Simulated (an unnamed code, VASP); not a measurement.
# Cross-check of Al2O3 (amorphous Al2O3) between VASP and the unnamed code

One calculation is typed for both programs; each brings its own data sets. How far apart do they land? Of the first pair: The structure shown is the start of the unnamed-code relaxation below; VASP solves that cell, so the two are compared at the walk's first step.

Method: plane waves, with VASP 6.6.1 beside it; revPBE, in the unnamed code.

## Step 1: Set-up

The cell holds 155 atoms: 62 Al and 93 O. Cell: a = 12.400 Å, b = 12.083 Å, c = 12.186 Å, α = 91.0°, β = 90.5°, γ = 89.2°. As first built, before any earlier steps moved the atoms or strained the cell (in the runner's words): 155 atoms (62 Al, 93 O) placed at random at 3 g/cm^3, melted at 5000 K for 10 ps at fixed volume with the Morse and Coulomb pair potential with partial charges (Pedone, Malavasi, Menziani, Cormack and Segre, J. Phys. Chem. B 110, 11780 (2006)). Quenched from 5000 K to 300 K at 20 K/ps and fixed volume, held 5 ps, then minimised at fixed cell.

## Step 2: unnamed code: relaxation, revPBE

The unnamed code runs on its default PAW (the set named soft_2) files.

The two programs are compared at the cell with which this relaxation starts, whose forces are those of its first step.

input.yaml reads:

```yaml
crystal:
  lattice:
    - [12.40009, 0.08371, -0.05457]
    - [0.08455, 12.0823, -0.10566]
    - [-0.05512, -0.10566, 12.18521]
  atoms:
    - { symbol: Al, position: [0.59463, 0.04543, 0.40154] }
    - { symbol: Al, position: [0.36982, 0.99441, 0.24455] }
    - { symbol: Al, position: [0.98504, 0.89032, 0.69717] }
    - { symbol: Al, position: [0.05079, 0.66628, 0.56601] }
    - { symbol: Al, position: [0.35177, 0.23589, 0.17186] }
    - { symbol: Al, position: [0.28283, 0.59802, 0.30267] }
    - { symbol: Al, position: [0.24738, 0.89686, 0.69384] }
    - { symbol: Al, position: [0.10273, 0.60376, 0.09581] }
    - { symbol: Al, position: [0.56794, 0.29343, 0.16577] }
    - { symbol: Al, position: [0.78072, 0.87542, 0.3528] }
    - { symbol: Al, position: [0.46328, 0.6747, 0.96205] }
    - { symbol: Al, position: [0.00594, 0.93444, 0.33497] }
    - { symbol: Al, position: [0.83692, 0.12029, 0.75258] }
    - { symbol: Al, position: [0.21845, 0.85594, 0.33733] }
    - { symbol: Al, position: [0.8081, 0.48252, 0.84897] }
    - { symbol: Al, position: [0.22372, 0.64285, 0.70738] }
    - { symbol: Al, position: [0.98925, 0.6828, 0.32459] }
    - { symbol: Al, position: [0.22775, 0.10632, 0.38887] }
    - { symbol: Al, position: [0.29041, 0.44849, 0.4889] }
    - { symbol: Al, position: [0.86208, 0.52499, 0.19491] }
    - { symbol: Al, position: [0.92853, 0.05383, 0.10239] }
    - { symbol: Al, position: [0.63639, 0.1732, 0.58762] }
    - { symbol: Al, position: [0.69269, 0.97469, 0.9429] }
    - { symbol: Al, position: [0.4847, 0.58947, 0.71759] }
    - { symbol: Al, position: [0.10282, 0.11727, 0.73695] }
    - { symbol: Al, position: [0.73981, 0.36384, 0.62711] }
    - { symbol: Al, position: [0.58088, 0.82411, 0.52973] }
    - { symbol: Al, position: [0.08067, 0.53399, 0.8798] }
    - { symbol: Al, position: [0.89022, 0.71264, 0.8769] }
    - { symbol: Al, position: [0.40737, 0.48343, 0.11635] }
[... 119 atom lines left out ...]
    - { symbol: O, position: [0.2615, 0.88408, 0.20153] }
    - { symbol: O, position: [0.19535, 0.12429, 0.84961] }
    - { symbol: O, position: [0.28012, 0.34431, 0.91166] }
    - { symbol: O, position: [0.14797, 0.24201, 0.41221] }
    - { symbol: O, position: [0.98369, 0.82378, 0.8331] }
    - { symbol: O, position: [0.28711, 0.85484, 0.55965] }
kpoints:
  mp_grid: { grid: [1, 1, 1] }
hamiltonian:
  xc: revpbe
scf:
  occupations: { method: gaussian, width: 0.05 }
output:
  forces: true
  eigenvalues: true
  stress: true
relax:
  f_tol: 0.05
  max_steps: 70
```

Launch:

```console
$ dft run input.yaml --threads 4 --pin off --max-ram 8192MiB --backend cpu --events-out ev --progress --plain --runs-dir out
```

Numbers of over 12 decimals in the logs are rounded to 6 here.

The log of the run:

```text
Warning: output.stress: scf.convergence.dr2_threshold = 1e-7 eV (the SCF's general default) is looser than the 1.08e-8 eV advised for a printed stress (1e-10 eV for each atom of the cell: 155, of which 108 are counted). What an SCF threshold leaves in a stress goes as its square root, and in the free energy as the threshold itself, and one threshold admits the most on a small cell: [figures from the program's tests c [...]
Engine: dft, x86_64-unknown-linux-gnu
Pseudopotentials: kind: paw
Pseudopotential: Al, paw, valence charge 3, recommended cutoff 420 eV (normal), Al.paw
Pseudopotential: O, paw, valence charge 6, recommended cutoff 420 eV (normal), O.paw
Functional definition: revPBE
  parameter kappa = 1.245
  parameter beta = 0.066725
  exchange = pbe_x(kappa = kappa, mu = beta*pi^2/3)
  correlation = pbe_c(beta = beta)
Crystal: 155 atoms, lattice volume = 1825.348 Å³
Basis set: ecut = 420 eV, 35677 PW (Γ), exchange–correlation on 180×162×180 points (8 copies of the dense FFT grid, shifted against one another)
Bands: 527, of which v1, the nominal top of the filled ones, is band 372 counted from 1 (371 counted from 0)
Symmetry: 1 space group operations
Space group: P1 (ITA 1), of the structure as read, at distance tolerance 1.2e-4 Å
k-points: 1
Non-local potential: Al, projectors of the file, l = 0: 2, l = 1: 2, l = 2: 1
Non-local potential: O, projectors of the file, l = 0: 2, l = 1: 2, l = 2: 1
PAW form: soft (Blöchl's): semilocal exchange-correlation on the pseudo side does not see the compensation charge
PAW frozen core: Al, regenerated for the run's functional, and the local potential with it (the file was generated under x = pbe(κ = 0.804, μ = 0.219515), c = pbe(β = 0.066725))
PAW frozen core: O, regenerated for the run's functional, and the local potential with it (the file was generated under x = pbe(κ = 0.804, μ = 0.219515), c = pbe(β = 0.066725))
PAW one-centre angular grid: Al, 110 points (default); XC on 64 Gauss nodes
PAW one-centre angular grid: O, 110 points (default); XC on 64 Gauss nodes
Initial density: superposition of atomic densities (neutral atoms: chi_scale 0, normalization atom), corrected by the library's trained network
Initial wavefunctions: pseudopotential atomic-orbital guess
Functional: x = revpbe(κ = 1.245, μ = 0.219515), c = pbe(β = 0.066725)
SCF iter   1: F=—  HF=-86555.399011 eV  |F-HF|=—  |Δ(HF+E_count)|=         —  Δρ=4.08e-3  dr2=4.22e-1  ethr=1.77e-3  ⟨swp⟩=6.0  Hψ=2363  notcnv=0  defer=63
preconditioner: auto → Resta (q_TF=auto, 2.349 Å⁻¹)  ε∞=3.4  [insulator: Δε(μ)=3.327 eV  Ē_g=15.375 eV  σ=0.050 eV  W_gap=1.00  n_scr=410 (ndim 8)  ℏωp=23.7 eV  f_vac=0.047  D(μ)=0.00/eV (n_scr^D=0)  ε∞_Penn≈3.4]
SCF iter   2: F=—  HF=-86555.332844 eV  |F-HF|=—  |Δ(HF+E_count)|=   6.62e-2  Δρ=2.08e-3  dr2=6.43e-2  ethr=5.67e-5  ⟨swp⟩=2.0  Hψ=895  notcnv=0  defer=148
SCF iter   3: F=—  HF=-86555.335770 eV  |F-HF|=—  |Δ(HF+E_count)|=   2.93e-3  Δρ=8.40e-4  dr2=2.06e-2  ethr=8.64e-6  ⟨swp⟩=2.0  Hψ=660  notcnv=0  defer=148
SCF iter   4: F=—  HF=-86555.341454 eV  |F-HF|=—  |Δ(HF+E_count)|=   5.68e-3  Δρ=2.61e-4  dr2=1.30e-3  ethr=2.77e-6  ⟨swp⟩=2.0  Hψ=667  notcnv=0  defer=148
SCF iter   5: F=—  HF=-86555.342305 eV  |F-HF|=—  |Δ(HF+E_count)|=   8.52e-4  Δρ=1.86e-4  dr2=5.40e-4  ethr=1.74e-7  ⟨swp⟩=2.0  Hψ=814  notcnv=0  defer=148
SCF iter   6: F=—  HF=-86555.342482 eV  |F-HF|=—  |Δ(HF+E_count)|=   1.77e-4  Δρ=3.15e-5  dr2=2.35e-5  ethr=7.26e-8  ⟨swp⟩=2.0  Hψ=666  notcnv=0  defer=148
SCF iter   7: F=-86555.342530 eV  HF=-86555.342532 eV  |F-HF|=2.69e-6  |Δ(HF+E_count)|=   5.03e-5  Δρ=2.55e-5  dr2=9.41e-6  ethr=3.15e-9  ⟨swp⟩=14.0  Hψ=2786  notcnv=0
SCF 1 converged in 7 iterations: F = -86555.342530 eV  dr2 = 9.41e-6
  greatest PAW one-centre occupation: 0.864 electrons in one spin orbital (limit 2), on the O atom at site 121 (counted from 0), in its partial waves of l = 0
[...]
- { symbol: Al, position: [0.641804, 0.517748, 0.052324] }
    - { symbol: Al, position: [0.044990, 0.245423, 0.519325] }
    - { symbol: Al, position: [0.120837, 0.361190, 0.323432] }
    - { symbol: Al, position: [0.174261, 0.073117, 0.990019] }
    - { symbol: Al, position: [0.635280, 0.791369, 0.803964] }
    - { symbol: Al, position: [0.489936, 0.305785, 0.414838] }
    - { symbol: Al, position: [0.788062, 0.281377, 0.162891] }
    - { symbol: Al, position: [0.706262, 0.251699, 0.912860] }
    - { symbol: Al, position: [0.303115, 0.872867, 0.063529] }
    - { symbol: Al, position: [0.916648, 0.460757, 0.451774] }
    - { symbol: Al, position: [0.285901, 0.248098, 0.599927] }
    - { symbol: Al, position: [0.976764, 0.296167, 0.867027] }
    - { symbol: Al, position: [0.854486, 0.046230, 0.526808] }
    - { symbol: Al, position: [0.849667, 0.862713, 0.106923] }
    - { symbol: O, position: [0.547699, 0.432465, 0.114545] }
    - { symbol: O, position: [0.948079, 0.147859, 0.511303] }
    - { symbol: O, position: [0.192172, 0.917570, 0.970894] }
    - { symbol: O, position: [0.362656, 0.248556, 0.729341] }
    - { symbol: O, position: [0.218731, 0.466178, 0.360484] }
    - { symbol: O, position: [0.462049, 0.297069, 0.271538] }
    - { symbol: O, position: [0.593920, 0.944809, 0.820998] }
    - { symbol: O, position: [0.370968, 0.976313, 0.699723] }
    - { symbol: O, position: [0.120226, 0.319989, 0.183115] }
    - { symbol: O, position: [0.897956, 0.186011, 0.162555] }
    - { symbol: O, position: [0.067090, 0.582765, 0.690339] }
    - { symbol: O, position: [0.475139, 0.205795, 0.092123] }
    - { symbol: O, position: [0.313250, 0.377218, 0.129791] }
    - { symbol: O, position: [0.879882, 0.996801, 0.673066] }
    - { symbol: O, position: [0.400512, 0.540007, 0.979474] }
    - { symbol: O, position: [0.380704, 0.994803, 0.089943] }
    - { symbol: O, position: [0.281562, 0.726959, 0.375665] }
    - { symbol: O, position: [0.444074, 0.454909, 0.765792] }
    - { symbol: O, position: [0.322887, 0.959820, 0.383214] }
    - { symbol: O, position: [0.139065, 0.212201, 0.635385] }
    - { symbol: O, position: [0.928731, 0.566291, 0.879594] }
    - { symbol: O, position: [0.772438, 0.482905, 0.707355] }
    - { symbol: O, position: [0.093963, 0.683241, 0.968101] }
    - { symbol: O, position: [0.722496, 0.828630, 0.163925] }
[...]
- { symbol: O, position: [0.601753, 0.00751955, 0.056562] }
    - { symbol: O, position: [0.300286, 0.134272, 0.263687] }
    - { symbol: O, position: [0.262311, 0.883991, 0.201304] }
    - { symbol: O, position: [0.194880, 0.124674, 0.850002] }
    - { symbol: O, position: [0.279852, 0.344196, 0.912006] }
    - { symbol: O, position: [0.147483, 0.241269, 0.411524] }
    - { symbol: O, position: [0.984368, 0.823321, 0.832621] }
    - { symbol: O, position: [0.287781, 0.854478, 0.560166] }
```

It took 33 s on 4 threads of AMD EPYC 9R45 (Zen 5), shared host; peak memory 2.8 GiB.

## Step 3: VASP: single point, revPBE, start cell, pair 1

The same cell, functional, mesh and smearing now go to VASP, with its own data sets.

Lines of VASP's logs that name or quote its potential files are left out.

INCAR reads:

```
SYSTEM = Al2O3
PREC = Accurate
ENCUT = 520
EDIFF = 1E-06
NELM = 120
ISMEAR = 0
SIGMA = 0.05
LREAL = Auto
ALGO = Normal
GGA = RE
NBANDS = 480
LORBIT = 11
LWAVE = .FALSE.
LCHARG = .FALSE.
ISIF = 2
LASPH = .TRUE.
GGA_COMPAT = .FALSE.
EFERMI = MIDGAP
```

POSCAR reads:

```
Al2O3
1.0
   12.4000900000      0.0837100000     -0.0545700000
    0.0845500000     12.0823000000     -0.1056600000
   -0.0551200000     -0.1056600000     12.1852100000
Al O
62 93
Direct
    0.5946321453      0.0454259583      0.4015399639
    0.3698200489      0.9944117551      0.2445465139
    0.9850373133      0.8903193247      0.6971668626
    0.0507871213      0.6662765695      0.5660116022
    0.3517739118      0.2358914674      0.1718575712
    0.2828302338      0.5980239358      0.3026719486
    0.2473784494      0.8968576240      0.6938379739
    0.1027277375      0.6037612245      0.0958128144
    0.5679416669      0.2934269519      0.1657662091
    0.7807224903      0.8754229090      0.3527966453
    0.4632774417      0.6747034217      0.9620490918
    0.0059399943      0.9344409175      0.3349681436
    0.8369223122      0.1202882846      0.7525828862
    0.2184519453      0.8559426495      0.3373318821
    0.8080988236      0.4825204015      0.8489702728
    0.2237191486      0.6428506061      0.7073765613
    0.9892477276      0.6827993442      0.3245925041
    0.2277519702      0.1063227105      0.3888699893
    0.2904114875      0.4484863564      0.4888988227
    0.8620788408      0.5249935467      0.1949096044
    0.9285329758      0.0538300782      0.1023911554
    0.6363861568      0.1731967961      0.5876162632
    0.6926935275      0.9746936446      0.9428960532
    0.4846992351      0.5894694559      0.7175939832
    0.1028223006      0.1172673231      0.7369509002
    0.7398094526      0.3638406104      0.6271139193
    0.5808764465      0.8241101551      0.5297302145
    0.0806724595      0.5339882610      0.8797980089
    0.8902178004      0.7126402115      0.8768972180
    0.4073711325      0.4834337968      0.1163467727
[... 119 atom lines left out ...]
    0.2615028980      0.8840786293      0.2015297201
    0.1953471144      0.1242906920      0.8496113441
    0.2801220908      0.3443116754      0.9116598101
    0.1479714077      0.2420124688      0.4122083934
    0.9836920385      0.8237819521      0.8331018403
    0.2871085284      0.8548371654      0.5596530226
```

KPOINTS reads:

```
Automatic mesh
0
Gamma
1 1 1
0 0 0
```

Potentials, in the order of the species: Al and O (PBE family, release 64).

Launch:

```console
$ export OMP_NUM_THREADS=3
$ mpirun -np 1 vasp_gam
```

The log of the run:

```text
[banner, memory and clock lines left out]
running    1 mpi-ranks, on    1 nodes
[...]
Offloading initialized ...    1 GPUs detected
[...]
|                                                                             |
|               ----> ADVICE to this user running VASP <----                  |
|                                                                             |
|     You enforced a specific xc type in the INCAR file but a different       |
|     [... a line on the potential file left out ...]
|     I HOPE YOU KNOW WHAT YOU ARE DOING!                                     |
|                                                                             |

 LDA part: xc-table for (Slater+PW92), standard interpolation
 POSCAR, INCAR and KPOINTS ok, starting setup
[...]
entering main loop
       N       E                     dE             d eps       ncg     rms          rms(c)
DAV:   1     0.637187161180E+04    0.63719E+04   -0.42941E+05   976   0.151E+03
DAV:   2    -0.663550686228E+03   -0.70354E+04   -0.67915E+04  1192   0.357E+02
DAV:   3    -0.124491870317E+04   -0.58137E+03   -0.57694E+03  1152   0.108E+02
DAV:   4    -0.125597207636E+04   -0.11053E+02   -0.11010E+02  1128   0.164E+01
[...]
DAV:  17    -0.109432374405E+04    0.16691E-05   -0.63957E-05  1152   0.162E-02    0.150E-02
DAV:  18    -0.109432374224E+04    0.18109E-05   -0.10192E-05  1128   0.661E-03    0.827E-03
DAV:  19    -0.109432374254E+04   -0.30552E-06   -0.52492E-06  1056   0.414E-03
   1 F= -.10943237E+04 E0= -.10943237E+04  d E =0.000000E+00
```

Hardware: 1 × NVIDIA H100 80GB HBM3 (shared with other runs) with 1 MPI rank × 3 threads of AMD EPYC 7R13 (Zen 3), shared host.

Parts of OUTCAR (step 3):

```text
  FREE ENERGIE OF THE ION-ELECTRON SYSTEM (eV)
  ---------------------------------------------------
  free  energy   TOTEN  =     -1094.3237425411 eV

  energy  without entropy=    -1094.3237425411  energy(sigma->0) =    -1094.32374254

[... 1 further part left out ...]
```

The run ends at a pressure of -2.04 GPa, with forces up to 0.29 eV/Å.

## Step 4: Comparison

Known differences besides the potentials themselves: the cutoff is 420 eV in the unnamed code and 520 eV in VASP (PREC = Accurate, projectors in real space); the unnamed code makes its cores anew for this functional, VASP keeps those of its PBE data sets. Total energies have different zeros and are not compared.

Forces on 10 of the 155 atoms, those with the largest forces and the largest differences (eV/Å; atoms numbered as in POSCAR):

| atom | unnamed code x, y, z | VASP x, y, z |
| --- | --- | --- |
| Al8 | 0.110, 0.019, 0.200 | 0.100, 0.017, 0.186 |
| Al14 | -0.059, 0.022, -0.011 | -0.050, 0.000, -0.026 |
| Al16 | 0.177, -0.006, -0.071 | 0.191, 0.012, -0.046 |
| Al21 | 0.232, -0.003, -0.194 | 0.227, 0.002, -0.185 |
| Al37 | -0.019, -0.095, 0.022 | -0.033, -0.119, 0.034 |
| Al52 | -0.274, 0.032, 0.104 | -0.275, 0.034, 0.090 |
| Al56 | -0.162, 0.086, -0.135 | -0.162, 0.084, -0.112 |
| O122 | 0.174, -0.050, -0.076 | 0.200, -0.058, -0.075 |
| O133 | 0.241, -0.024, -0.022 | 0.251, -0.015, -0.019 |
| O147 | 0.237, -0.010, 0.050 | 0.244, -0.021, 0.072 |

The forces differ by 8.9 meV/Å r.m.s., which is 13.2 % of the r.m.s. force of 0.067 eV/Å (both taken over all components).

## Step 5: unnamed code: relaxation, revPBE

This run makes the geometry at which the two programs are then compared.

The structure compared here is the end of the unnamed-code relaxation.

This is the run of step 2 again, met here at its other cell.

## Step 6: VASP: single point, revPBE, relaxed atoms in a fixed cell, pair 2

The same cell, functional, mesh and smearing now go to VASP, with its own data sets.

INCAR, as its differences from that of step 3:

```diff
@@ -2,3 +2,3 @@
 PREC = Accurate
-ENCUT = 520
+ENCUT = 600
 EDIFF = 1E-06
```

POSCAR reads:

```
Al2O3
1.0
   12.4000900000      0.0837100000     -0.0545700000
    0.0845500000     12.0823000000     -0.1056600000
   -0.0551200000     -0.1056600000     12.1852100000
Al O
62 93
Direct
    0.5941700000      0.0448700000      0.4022000000
    0.3704800000      0.9939800000      0.2451600000
    0.9864600000      0.8906700000      0.6968100000
    0.0529100000      0.6660900000      0.5661600000
    0.3529000000      0.2358500000      0.1721200000
    0.2825600000      0.5979400000      0.3019500000
    0.2475800000      0.8972300000      0.6940400000
    0.1022700000      0.6036800000      0.0963400000
    0.5683300000      0.2936200000      0.1654100000
    0.7800600000      0.8758800000      0.3534500000
    0.4634800000      0.6746600000      0.9624300000
    0.0056600000      0.9347100000      0.3345800000
    0.8381800000      0.1203900000      0.7524400000
    0.2176300000      0.8556300000      0.3366100000
    0.8086000000      0.4827800000      0.8491000000
    0.2247700000      0.6428400000      0.7077500000
    0.9876300000      0.6833500000      0.3253900000
    0.2275500000      0.1057600000      0.3883400000
    0.2911700000      0.4477400000      0.4884600000
    0.8614300000      0.5263600000      0.1947000000
    0.9284700000      0.0544200000      0.1013100000
    0.6364200000      0.1725900000      0.5885200000
    0.6919500000      0.9754400000      0.9430000000
    0.4841100000      0.5894400000      0.7178400000
    0.1028800000      0.1176400000      0.7373500000
    0.7396400000      0.3634200000      0.6273600000
    0.5801000000      0.8234100000      0.5293300000
    0.0807900000      0.5342100000      0.8793600000
    0.8896400000      0.7130500000      0.8760600000
    0.4078900000      0.4828700000      0.1161600000
[... 119 atom lines left out ...]
    0.2623100000      0.8839900000      0.2013000000
    0.1948800000      0.1246700000      0.8500000000
    0.2798500000      0.3442000000      0.9120100000
    0.1474800000      0.2412700000      0.4115200000
    0.9843700000      0.8233200000      0.8326200000
    0.2877800000      0.8544800000      0.5601700000
```

KPOINTS is that of step 3.

The log of the run:

```text
[banner, memory and clock lines left out]
running    1 mpi-ranks, on    1 nodes
[...]
Offloading initialized ...    1 GPUs detected
[...]
[... a notice as in an earlier step ...]

 LDA part: xc-table for (Slater+PW92), standard interpolation
 POSCAR, INCAR and KPOINTS ok, starting setup
[...]
entering main loop
       N       E                     dE             d eps       ncg     rms          rms(c)
DAV:   1     0.688792076390E+04    0.68879E+04   -0.46612E+05   968   0.170E+03
DAV:   2    -0.610557747719E+03   -0.74985E+04   -0.72258E+04  1200   0.375E+02
DAV:   3    -0.124424821669E+04   -0.63369E+03   -0.62897E+03  1128   0.114E+02
DAV:   4    -0.125669699529E+04   -0.12449E+02   -0.12393E+02  1144   0.175E+01
[...]
DAV:  17    -0.109470641656E+04    0.13590E-05   -0.68252E-05  1144   0.166E-02    0.159E-02
DAV:  18    -0.109470641424E+04    0.23194E-05   -0.10890E-05  1136   0.699E-03    0.865E-03
DAV:  19    -0.109470641444E+04   -0.19592E-06   -0.52234E-06  1048   0.412E-03
   1 F= -.10947064E+04 E0= -.10947064E+04  d E =0.000000E+00
```

From OUTCAR (step 6):

```text
  FREE ENERGIE OF THE ION-ELECTRON SYSTEM (eV)
  ---------------------------------------------------
  free  energy   TOTEN  =     -1094.7064144404 eV

  energy  without entropy=    -1094.7064144404  energy(sigma->0) =    -1094.70641444
```

The run ends at a pressure of -1.88 GPa, with forces up to 0.063 eV/Å.

## Step 7: Side by side

What differs besides the data sets and the points named for the pairs above, as far as they apply: the cutoff is 420 eV in the unnamed code and 600 eV in VASP (PREC = Accurate, projectors in real space). Total energies have different zeros and are not compared.

Both answers:

| quantity | unnamed code | VASP | difference |
| --- | --- | --- | --- |
| pressure (GPa) | -1.23 | -1.88 | +0.65 |
| gap on the k mesh (eV) | 3.285 | 3.274 | +0.011 |

The largest component of a force difference here is 29 meV/Å. A gap on the mesh is an upper bound, since the band edges may lie between its points.

## Step 8: Results

| Quantity | Value |
| --- | --- |
| r.m.s. force difference (single point, revPBE, start cell, pair 1) | 8.9 meV/Å |
| difference in gap on the k mesh (single point, revPBE, relaxed atoms in a fixed cell, pair 2) | 0.011 eV |
| r.m.s. force difference (single point, revPBE, relaxed atoms in a fixed cell, pair 2) | 8.9 meV/Å |
| difference in pressure (single point, revPBE, relaxed atoms in a fixed cell, pair 2) | 0.65 GPa |

In words: The r.m.s. force difference is 8.9 meV/Å (single point, revPBE, relaxed atoms in a fixed cell, pair 2), within the 12 meV/Å picked in this series as the mark of a large difference. How closely two codes agree says nothing of how well the functional describes the real material.

[Lines on the potential files, build, host, timing and source positions are cut from VASP's logs without a mark.]

[Logs are printed without paths, hosts, clocks, repeated set-up lines and the standing remarks that a program may print on its own settings, such as how far it seeks lower states.]

[Hosts, paths, dates, database ids (printed as entryN), source tags and the programs' standing remarks are cut or masked in the printed files.]

[VASP runs that did not converge can be left out without a line of their own.]
